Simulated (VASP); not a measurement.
# HfP2O7 (Pa-3) in VASP: electric field gradients with r2SCAN

Aim: the electric field gradients of HfP2O7 with r2SCAN.

Everything below comes from runs of VASP 6.6.1. Logs are shortened: lines on timing, memory, paths and dates and some standing lists are left out, and cuts for length are marked.

## (1) The cell of the first run

It takes space group Pa-3 (No. 205, cubic). The conventional cell has a = 8.388 Å, b = 8.388 Å, c = 8.388 Å, α = 90.00°, β = 90.00°, γ = 90.00°. Hf (site symmetry -3) has 6 O at 2.04 Å within 2.7 Å. P (site symmetry 3) has 4 O at 1.50 to 1.57 Å within 2.0 Å. Within 2.1 Å of O (site symmetry -3) lie 2 P at 1.57 Å. Within 2.1 Å of O (site symmetry 1) lie 1 P at 1.50 Å and 1 Hf at 2.04 Å.

## (2) Electric field gradients, r2SCAN

File POSCAR:

```
HfP2O7
1.0
    8.3881834500      0.0000000000      0.0000000000
    0.0000000000      8.3881834500      0.0000000000
    0.0000000000      0.0000000000      8.3881834500
Hf P O
4 8 28
Direct
    0.0000000000      0.0000000000      0.0000000000
    0.0000000000      0.5000000000      0.5000000000
    0.5000000000      0.0000000000      0.5000000000
    0.5000000000      0.5000000000      0.0000000000
    0.1078953000      0.8921047000      0.3921047000
    0.1078953000      0.6078953000      0.8921047000
    0.3921047000      0.1078953000      0.8921047000
    0.3921047000      0.3921047000      0.3921047000
    0.6078953000      0.6078953000      0.6078953000
    0.6078953000      0.8921047000      0.1078953000
    0.8921047000      0.1078953000      0.6078953000
    0.8921047000      0.3921047000      0.1078953000
    0.0000000000      0.0000000000      0.5000000000
    0.0000000000      0.5000000000      0.0000000000
    0.0572264300      0.7224166200      0.4206634000
    0.0572264300      0.7775833800      0.9206634000
    0.0793366000      0.9427735700      0.2224166200
    0.0793366000      0.5572264300      0.7224166200
    0.2224166200      0.0793366000      0.9427735700
    0.2224166200      0.4206634000      0.4427735700
    0.2775833800      0.5793366000      0.9427735700
    0.2775833800      0.9206634000      0.4427735700
    0.4206634000      0.0572264300      0.7224166200
    0.4206634000      0.4427735700      0.2224166200
    0.4427735700      0.2775833800      0.9206634000
    0.4427735700      0.2224166200      0.4206634000
    0.5000000000      0.5000000000      0.5000000000
    0.5000000000      0.0000000000      0.0000000000
    0.5572264300      0.7224166200      0.0793366000
    0.5572264300      0.7775833800      0.5793366000
    0.5793366000      0.5572264300      0.7775833800
    0.5793366000      0.9427735700      0.2775833800
    0.7224166200      0.0793366000      0.5572264300
    0.7224166200      0.4206634000      0.0572264300
    0.7775833800      0.5793366000      0.5572264300
    0.7775833800      0.9206634000      0.0572264300
    0.9206634000      0.0572264300      0.7775833800
    0.9206634000      0.4427735700      0.2775833800
    0.9427735700      0.2224166200      0.0793366000
    0.9427735700      0.2775833800      0.5793366000
```

File INCAR.step1:

```
PREC = Accurate
ENCUT = 520
ISMEAR = -1
SIGMA = 0.02
LREAL = Auto
LASPH = T
NELM = 100
NBANDS = 150
GGA = PE
ALGO = Normal
EDIFF = 1E-4
LWAVE = T
LCHARG = F
LUSENCCL = F
```

File INCAR.step2:

```
PREC = Accurate
ENCUT = 520
EDIFF = 1E-8
ISMEAR = -1
SIGMA = 0.02
LREAL = Auto
LASPH = T
NELM = 100
ALGO = Normal
ISIF = 2
LWAVE = F
LCHARG = F
METAGGA = R2SCAN
LMIXTAU = T
LEFG = T
NBANDS = 150
ISTART = 1
LUSENCCL = F
```

File KPOINTS:

```
regular mesh
0
Gamma
  3 3 3
```

Potentials or basis: VASP PAW PBE potentials, release 64 (Hf_pv, P, O).

Command:

```console
cat potpaw_PBE.64/Hf_pv/POTCAR potpaw_PBE.64/P/POTCAR potpaw_PBE.64/O/POTCAR > POTCAR
cp INCAR.step1 INCAR
mpirun -np 1 vasp_std > vasp.out
cp INCAR.step2 INCAR
mpirun -np 1 vasp_std > vasp.out
```

OUTCAR:

```text
PREC = Accurate
   ENCUT = 520
   EDIFF = 1E-8
   ISMEAR = -1
   LREAL = Auto
   LASPH = T
   NELM = 100
   ISIF = 2
   METAGGA = R2SCAN
   ISTART = 1

 ion  position               nearest neighbor table
   1  0.000  0.000  0.000-  16 2.04  17 2.04  19 2.04  36 2.04  37 2.04  39 2.04
   2  0.000  0.500  0.500-  15 2.04  18 2.04  20 2.04  35 2.04  38 2.04  40 2.04
   3  0.500  0.000  0.500-  22 2.04  23 2.04  26 2.04  30 2.04  32 2.04  33 2.04
   4  0.500  0.500  0.000-  21 2.04  24 2.04  25 2.04  29 2.04  31 2.04  34 2.04
   5  0.108  0.892  0.392-  17 1.50  15 1.50  22 1.50  13 1.57
   6  0.108  0.608  0.892-  18 1.50  16 1.50  21 1.50  14 1.57
   7  0.392  0.108  0.892-  23 1.50  19 1.50  25 1.50  28 1.57
   8  0.392  0.392  0.392-  24 1.50  20 1.50  26 1.50  27 1.57
   9  0.608  0.608  0.608-  31 1.50  30 1.50  35 1.50  27 1.57
  10  0.608  0.892  0.108-  32 1.50  29 1.50  36 1.50  28 1.57
  11  0.892  0.108  0.608-  37 1.50  33 1.50  40 1.50  13 1.57
  12  0.892  0.392  0.108-  38 1.50  34 1.50  39 1.50  14 1.57
  13  0.000  0.000  0.500-   5 1.57  11 1.57
  14  0.000  0.500  0.000-   6 1.57  12 1.57
  15  0.057  0.722  0.421-   5 1.50   2 2.04
  16  0.057  0.778  0.921-   6 1.50   1 2.04
  17  0.079  0.943  0.222-   5 1.50   1 2.04
[... 21 lines left out ...]
  39  0.943  0.222  0.079-  12 1.50   1 2.04
  40  0.943  0.278  0.579-  11 1.50   2 2.04

  LATTYP: Found a simple cubic cell.
 ALAT       =     8.3881834500

  Lattice vectors:

 A1 = (   8.3881834500,   0.0000000000,   0.0000000000)
 A2 = (   0.0000000000,   8.3881834500,   0.0000000000)
 A3 = (   0.0000000000,   0.0000000000,   8.3881834500)

Analysis of symmetry for initial positions (statically):
=====================================================================
 Subroutine PRICEL returns:
 Original cell was already a primitive cell.

 Routine SETGRP: Setting up the symmetry group for a
 simple cubic supercell.

 Subroutine GETGRP returns: Found 24 space group operations
 (whereof  6 operations were pure point group operations)
 out of a pool of 48 trial point group operations.

The static configuration has the point symmetry S_6 .
 The point group associated with its full space group is T_h .

Analysis of symmetry for dynamics (positions and initial velocities):
=====================================================================
 Subroutine PRICEL returns:
 Original cell was already a primitive cell.

 Routine SETGRP: Setting up the symmetry group for a
 simple cubic supercell.

 Subroutine GETGRP returns: Found 24 space group operations
 (whereof  6 operations were pure point group operations)
 out of a pool of 48 trial point group operations.

The dynamic configuration has the point symmetry S_6 .
 The point group associated with its full space group is T_h .

 Subroutine INISYM returns: Found 24 space group operations
 (whereof  6 operations are pure point group operations),
 and found     1 'primitive' translations

----------------------------------------------------------------------------------------

                                     Primitive cell

  volume of cell :     590.2062

  direct lattice vectors                    reciprocal lattice vectors
     8.388183450  0.000000000  0.000000000     0.119215323  0.000000000  0.000000000
     0.000000000  8.388183450  0.000000000     0.000000000  0.119215323  0.000000000
     0.000000000  0.000000000  8.388183450     0.000000000  0.000000000  0.119215323

  length of vectors
     8.388183450  8.388183450  8.388183450     0.119215323  0.119215323  0.119215323

  position of ions in fractional coordinates (direct lattice)
     0.000000000  0.000000000  0.000000000
     0.000000000  0.500000000  0.500000000
     0.500000000  0.000000000  0.500000000
     0.500000000  0.500000000  0.000000000
     0.107895300  0.892104700  0.392104700
     0.107895300  0.607895300  0.892104700
[... 32 lines left out ...]
     0.942773570  0.222416620  0.079336600
     0.942773570  0.277583380  0.579336600
[... 99 lines left out ...]
   NFREE  =      0    steps in history (QN), initial steepest desc. (CG)
   ISIF   =      2    stress and relaxation
   ISYM   =      2    0-nonsym 1-usesym 2-fastsym
   POTIM  = 0.5000    time-step for ionic-motion
   TEBEG  =    0.0;   TEEND  =   0.0 temperature during run
   PSTRESS=    0.0 pullay stress
   NELECT =     248.0000    total number of electrons
   NUPDOWN=      -1.0000    fix difference up-down
   EMIN   =  10.00;   EMAX   =-10.00  energy-range for DOS
   EFERMI =   0.00;   METHOD = LEGACY
   ISMEAR =    -1;   SIGMA  =   0.02  broadening in eV -4-tet -1-fermi 0-gaus
   EFERMI_NEDOS =   21; number of points for ismear=-14 and -15
   IALGO  =     38    algorithm
   IMIX   =      4    mixing-type and parameters
     AMIX     =   0.40;   BMIX     =  1.00
     AMIX_MAG =   1.60;   BMIX_MAG =  1.00
  volume/ion in A,a.u.               =      14.76        99.57
  Fermi-wavevector in a.u.,A,eV,Ry     =   1.226189  2.317162 20.456902  1.503540
  Thomas-Fermi vector in A             =   2.361199
   LORBIT       =      0    0 simple, 1 ext, 2 COOP (PROOUT), +10 PAW based schemes
   METAGGA = R2SCAN    functional components
   LHFCALC =     F    Hartree Fock is set to
   AEXX    =    0.0000 exact exchange contribution
   IVDW    =     0    specifies the selected vdW correction
   LEPSILON=     F    determine dielectric tensor
   LRPA    =     F    only Hartree local field effects (RPA)
 non-spin polarized calculation
  energy-cutoff  :      520.00
  volume of cell :      590.21
 maximum number of plane-waves:     15930
 NGX is ok and might be reduce to    64
   NGX = 31   NGY = 31   NGZ = 31

 number of electron     247.9999992 magnetization

 Free energy of the ion-electron system (eV)
  ---------------------------------------------------
  ext. energy  EPLUGINS =         0.00000000
  ---------------------------------------------------
  free energy    TOTEN  =      -536.85081128 eV

  energy without entropy =     -536.85081128  energy(sigma->0) =     -536.85081128

 E-fermi :  -0.1260     XC(G=0):  -9.1630

 val. band max:       -0.6526520147   @ k =   0.3333   0.0000   0.0000
 cond. band min:       5.4389258939   @ k =   0.0000   0.0000   0.0000
 fundamental gap:      6.0915779086
 Fermi energy:        -0.1259726116

 k-point     1 :       0.0000    0.0000    0.0000
  band No.  band energies     occupation
      1     -30.6356      2.00000
      2     -30.6327      2.00000
      3     -30.6327      2.00000
      4     -30.6327      2.00000
      5     -30.6227      2.00000
      6     -30.6227      2.00000
[... 545 lines left out ...]
    135       6.2799      0.00000
    136       6.3542      0.00000
 [bands above 136 left out]

------------------------ aborting loop because EDIFF is reached ----------------------------------------

  FORCE on cell =-STRESS in cart. coord.  units (eV):
  Direction    XX          YY          ZZ          XY          YZ          ZX
  --------------------------------------------------------------------------------------
  -------------------------------------------------------------------------------------
  Total        1.2047341      1.2047341      1.2047341      0.0000000      0.0000000     -0.0000000
  in kB        3.2703785      3.2703785      3.2703785      0.0000000      0.0000000     -0.0000000
  external PRESSURE =       3.2703785 kB  Pullay stress =       0.0000000 kB

 VOLUME and BASIS-vectors are now :
 -----------------------------------------------------------------------------
  energy-cutoff  :      520.00
  volume of cell :      590.21
      direct lattice vectors                 reciprocal lattice vectors
     8.388183450  0.000000000  0.000000000     0.119215323  0.000000000  0.000000000
     0.000000000  8.388183450  0.000000000     0.000000000  0.119215323  0.000000000
     0.000000000  0.000000000  8.388183450     0.000000000  0.000000000  0.119215323

 POSITION                                       TOTAL-FORCE (eV/Angst)
 -----------------------------------------------------------------------------------
      0.00000      0.00000      0.00000        -0.000000      0.000000      0.000000
      0.00000      4.19409      4.19409        -0.000000      0.000000      0.000000
      4.19409      0.00000      4.19409        -0.000000      0.000000      0.000000
      4.19409      4.19409      0.00000        -0.000000      0.000000      0.000000
      0.90505      7.48314      3.28905        -0.002852      0.002852      0.002852
      0.90505      5.09914      7.48314        -0.002852     -0.002852      0.002852
[... 32 lines left out ...]
      7.90816      1.86567      0.66549         0.000201     -0.013231     -0.003984
      7.90816      2.32842      4.85958         0.000201      0.013231     -0.003984
 -----------------------------------------------------------------------------------
    total drift:                                0.000000      0.000000     -0.000000

  FREE ENERGIE OF THE ION-ELECTRON SYSTEM (eV)
  ---------------------------------------------------
  free  energy   TOTEN  =      -536.8508112776 eV

  energy  without entropy=     -536.8508112776  energy(sigma->0) =     -536.85081128

 Electric field gradients (V/A^2)
---------------------------------------------------------------------
 ion       V_xx      V_yy      V_zz      V_xy      V_xz      V_yz
---------------------------------------------------------------------
   1      -0.000     0.000     0.000     2.856     2.856     2.856
   2      -0.000     0.000    -0.000    -2.856     2.856    -2.856
   3      -0.000     0.000     0.000     2.856    -2.856    -2.856
   4       0.000    -0.000    -0.000    -2.856    -2.856     2.856
   5       0.000    -0.000    -0.000   -29.796   -29.796    29.796
   6       0.000    -0.000    -0.000    29.796   -29.796   -29.796
[... 32 lines left out ...]
  39     -36.621    77.962   -41.340   -35.047    -9.220    22.602
  40     -36.621    77.962   -41.340    35.047    -9.220   -22.602
---------------------------------------------------------------------

 Electric field gradients after diagonalization (V/A^2)
 (convention: |V_zz| > |V_xx| > |V_yy|)
----------------------------------------------------------------------
 ion       V_xx      V_yy      V_zz     asymmetry (V_yy - V_xx)/ V_zz
----------------------------------------------------------------------
   1      -2.856    -2.856     5.712       0.000
   2      -2.856    -2.856     5.712       0.000
   3      -2.856    -2.856     5.712       0.000
   4      -2.856    -2.856     5.712       0.000
   5     -29.796   -29.796    59.592       0.000
   6     -29.796   -29.796    59.592       0.000
[... 32 lines left out ...]
  39     -48.848   -43.389    92.237       0.059
  40     -48.848   -43.389    92.237       0.059
----------------------------------------------------------------------

           NMR quadrupolar parameters

 Cq : quadrupolar parameter    Cq=e*Q*V_zz/h
 eta: asymmetry parameters     (V_yy - V_xx)/ V_zz
 Q  : nuclear electric quadrupole moment in mb (millibarn)
----------------------------------------------------------------------
 ion       Cq(MHz)       eta       Q (mb)
----------------------------------------------------------------------
   1       0.014       0.000       1.000
   2       0.014       0.000       1.000
   3       0.014       0.000       1.000
   4       0.014       0.000       1.000
   5       0.144       0.000       1.000
   6       0.144       0.000       1.000
[... 32 lines left out ...]
  39       0.223       0.059       1.000
  40       0.223       0.059       1.000
----------------------------------------------------------------------
```

Run time: 5.9 min. Hardware: 1 × NVIDIA H100 80GB with 1 thread of AMD EPYC 7R13 (Zen 3), shared host; peak memory 1.7 GiB.

Results:

| Property | Result |
| --- | --- |
| Free energy | -536.8508 eV |
| Pressure | 0.3 GPa |
| Largest force | 0.014 eV/Å |
| Band gap on the k mesh | 6.09 eV (least direct gap 6.15 eV) |
| Largest electric field gradient by atom | Hf +5.7; P +59.6; O +153.6, +92.2 (each value once) V/Å² |

Forces in eV/Å, atoms in the order of the input:
```
Hf   0.000  0.000  0.000
Hf   0.000  0.000  0.000
Hf   0.000  0.000  0.000
Hf   0.000  0.000  0.000
P   -0.003  0.003  0.003
P   -0.003 -0.003  0.003
P    0.003 -0.003  0.003
P    0.003  0.003  0.003
P   -0.003 -0.003 -0.003
P   -0.003  0.003 -0.003
P    0.003 -0.003 -0.003
P    0.003  0.003 -0.003
O    0.000  0.000  0.000
O    0.000  0.000  0.000
O    0.000 -0.013  0.004
O    0.000  0.013  0.004
O   -0.004  0.000 -0.013
O   -0.004  0.000 -0.013
O   -0.013 -0.004  0.000
O   -0.013  0.004  0.000
O    0.013 -0.004  0.000
O    0.013  0.004  0.000
O    0.004  0.000 -0.013
O    0.004  0.000 -0.013
O    0.000  0.013  0.004
O    0.000 -0.013  0.004
O    0.000  0.000  0.000
O    0.000  0.000  0.000
O    0.000 -0.013 -0.004
O    0.000  0.013 -0.004
O   -0.004  0.000  0.013
O   -0.004  0.000  0.013
O   -0.013 -0.004  0.000
O   -0.013  0.004  0.000
O    0.013 -0.004  0.000
O    0.013  0.004  0.000
O    0.004  0.000  0.013
O    0.004  0.000  0.013
O    0.000 -0.013 -0.004
O    0.000  0.013 -0.004
```

Electric field gradients, principal values (V/Å²):
| atom | least | middle | greatest (by size) |
| --- | --- | --- | --- |
| 1 Hf | -2.856 | -2.856 | 5.712 |
| 2 Hf | -2.856 | -2.856 | 5.712 |
| 3 Hf | -2.856 | -2.856 | 5.712 |
| 4 Hf | -2.856 | -2.856 | 5.712 |
| 5 P | -29.796 | -29.796 | 59.592 |
| 6 P | -29.796 | -29.796 | 59.592 |
| 7 P | -29.796 | -29.796 | 59.592 |
| 8 P | -29.796 | -29.796 | 59.592 |
| 9 P | -29.796 | -29.796 | 59.592 |
| 10 P | -29.796 | -29.796 | 59.592 |
| 11 P | -29.796 | -29.796 | 59.592 |
| 12 P | -29.796 | -29.796 | 59.592 |
| 13 O | -76.822 | -76.822 | 153.644 |
| 14 O | -76.822 | -76.822 | 153.644 |
| 15 O | -43.389 | -48.848 | 92.237 |
| 16 O | -43.389 | -48.848 | 92.237 |
| 17 O | -43.389 | -48.848 | 92.237 |
| 18 O | -43.389 | -48.848 | 92.237 |
| 19 O | -43.389 | -48.848 | 92.237 |
| 20 O | -43.389 | -48.848 | 92.237 |
| 21 O | -43.389 | -48.848 | 92.237 |
| 22 O | -43.389 | -48.848 | 92.237 |
| 23 O | -43.389 | -48.848 | 92.237 |
| 24 O | -43.389 | -48.848 | 92.237 |
| 25 O | -43.389 | -48.848 | 92.237 |
| 26 O | -43.389 | -48.848 | 92.237 |
| 27 O | -76.822 | -76.822 | 153.644 |
| 28 O | -76.822 | -76.822 | 153.644 |
| 29 O | -43.389 | -48.848 | 92.237 |
| 30 O | -43.389 | -48.848 | 92.237 |
| 31 O | -43.389 | -48.848 | 92.237 |
| 32 O | -43.389 | -48.848 | 92.237 |
| 33 O | -43.389 | -48.848 | 92.237 |
| 34 O | -43.389 | -48.848 | 92.237 |
| 35 O | -43.389 | -48.848 | 92.237 |
| 36 O | -43.389 | -48.848 | 92.237 |
| 37 O | -43.389 | -48.848 | 92.237 |
| 38 O | -43.389 | -48.848 | 92.237 |
| 39 O | -43.389 | -48.848 | 92.237 |
| 40 O | -43.389 | -48.848 | 92.237 |

Caveat: without QUAD_EFG the Cq values of the log hold for a quadrupole moment of 1 mb, not for the nuclei; the PAW data sets were made with another functional, which shifts forces and pressure a little; spin-orbit coupling is left out, which moves the levels of the heavy elements; an odd mesh through Γ misses points on the zone boundary, where band edges can lie.
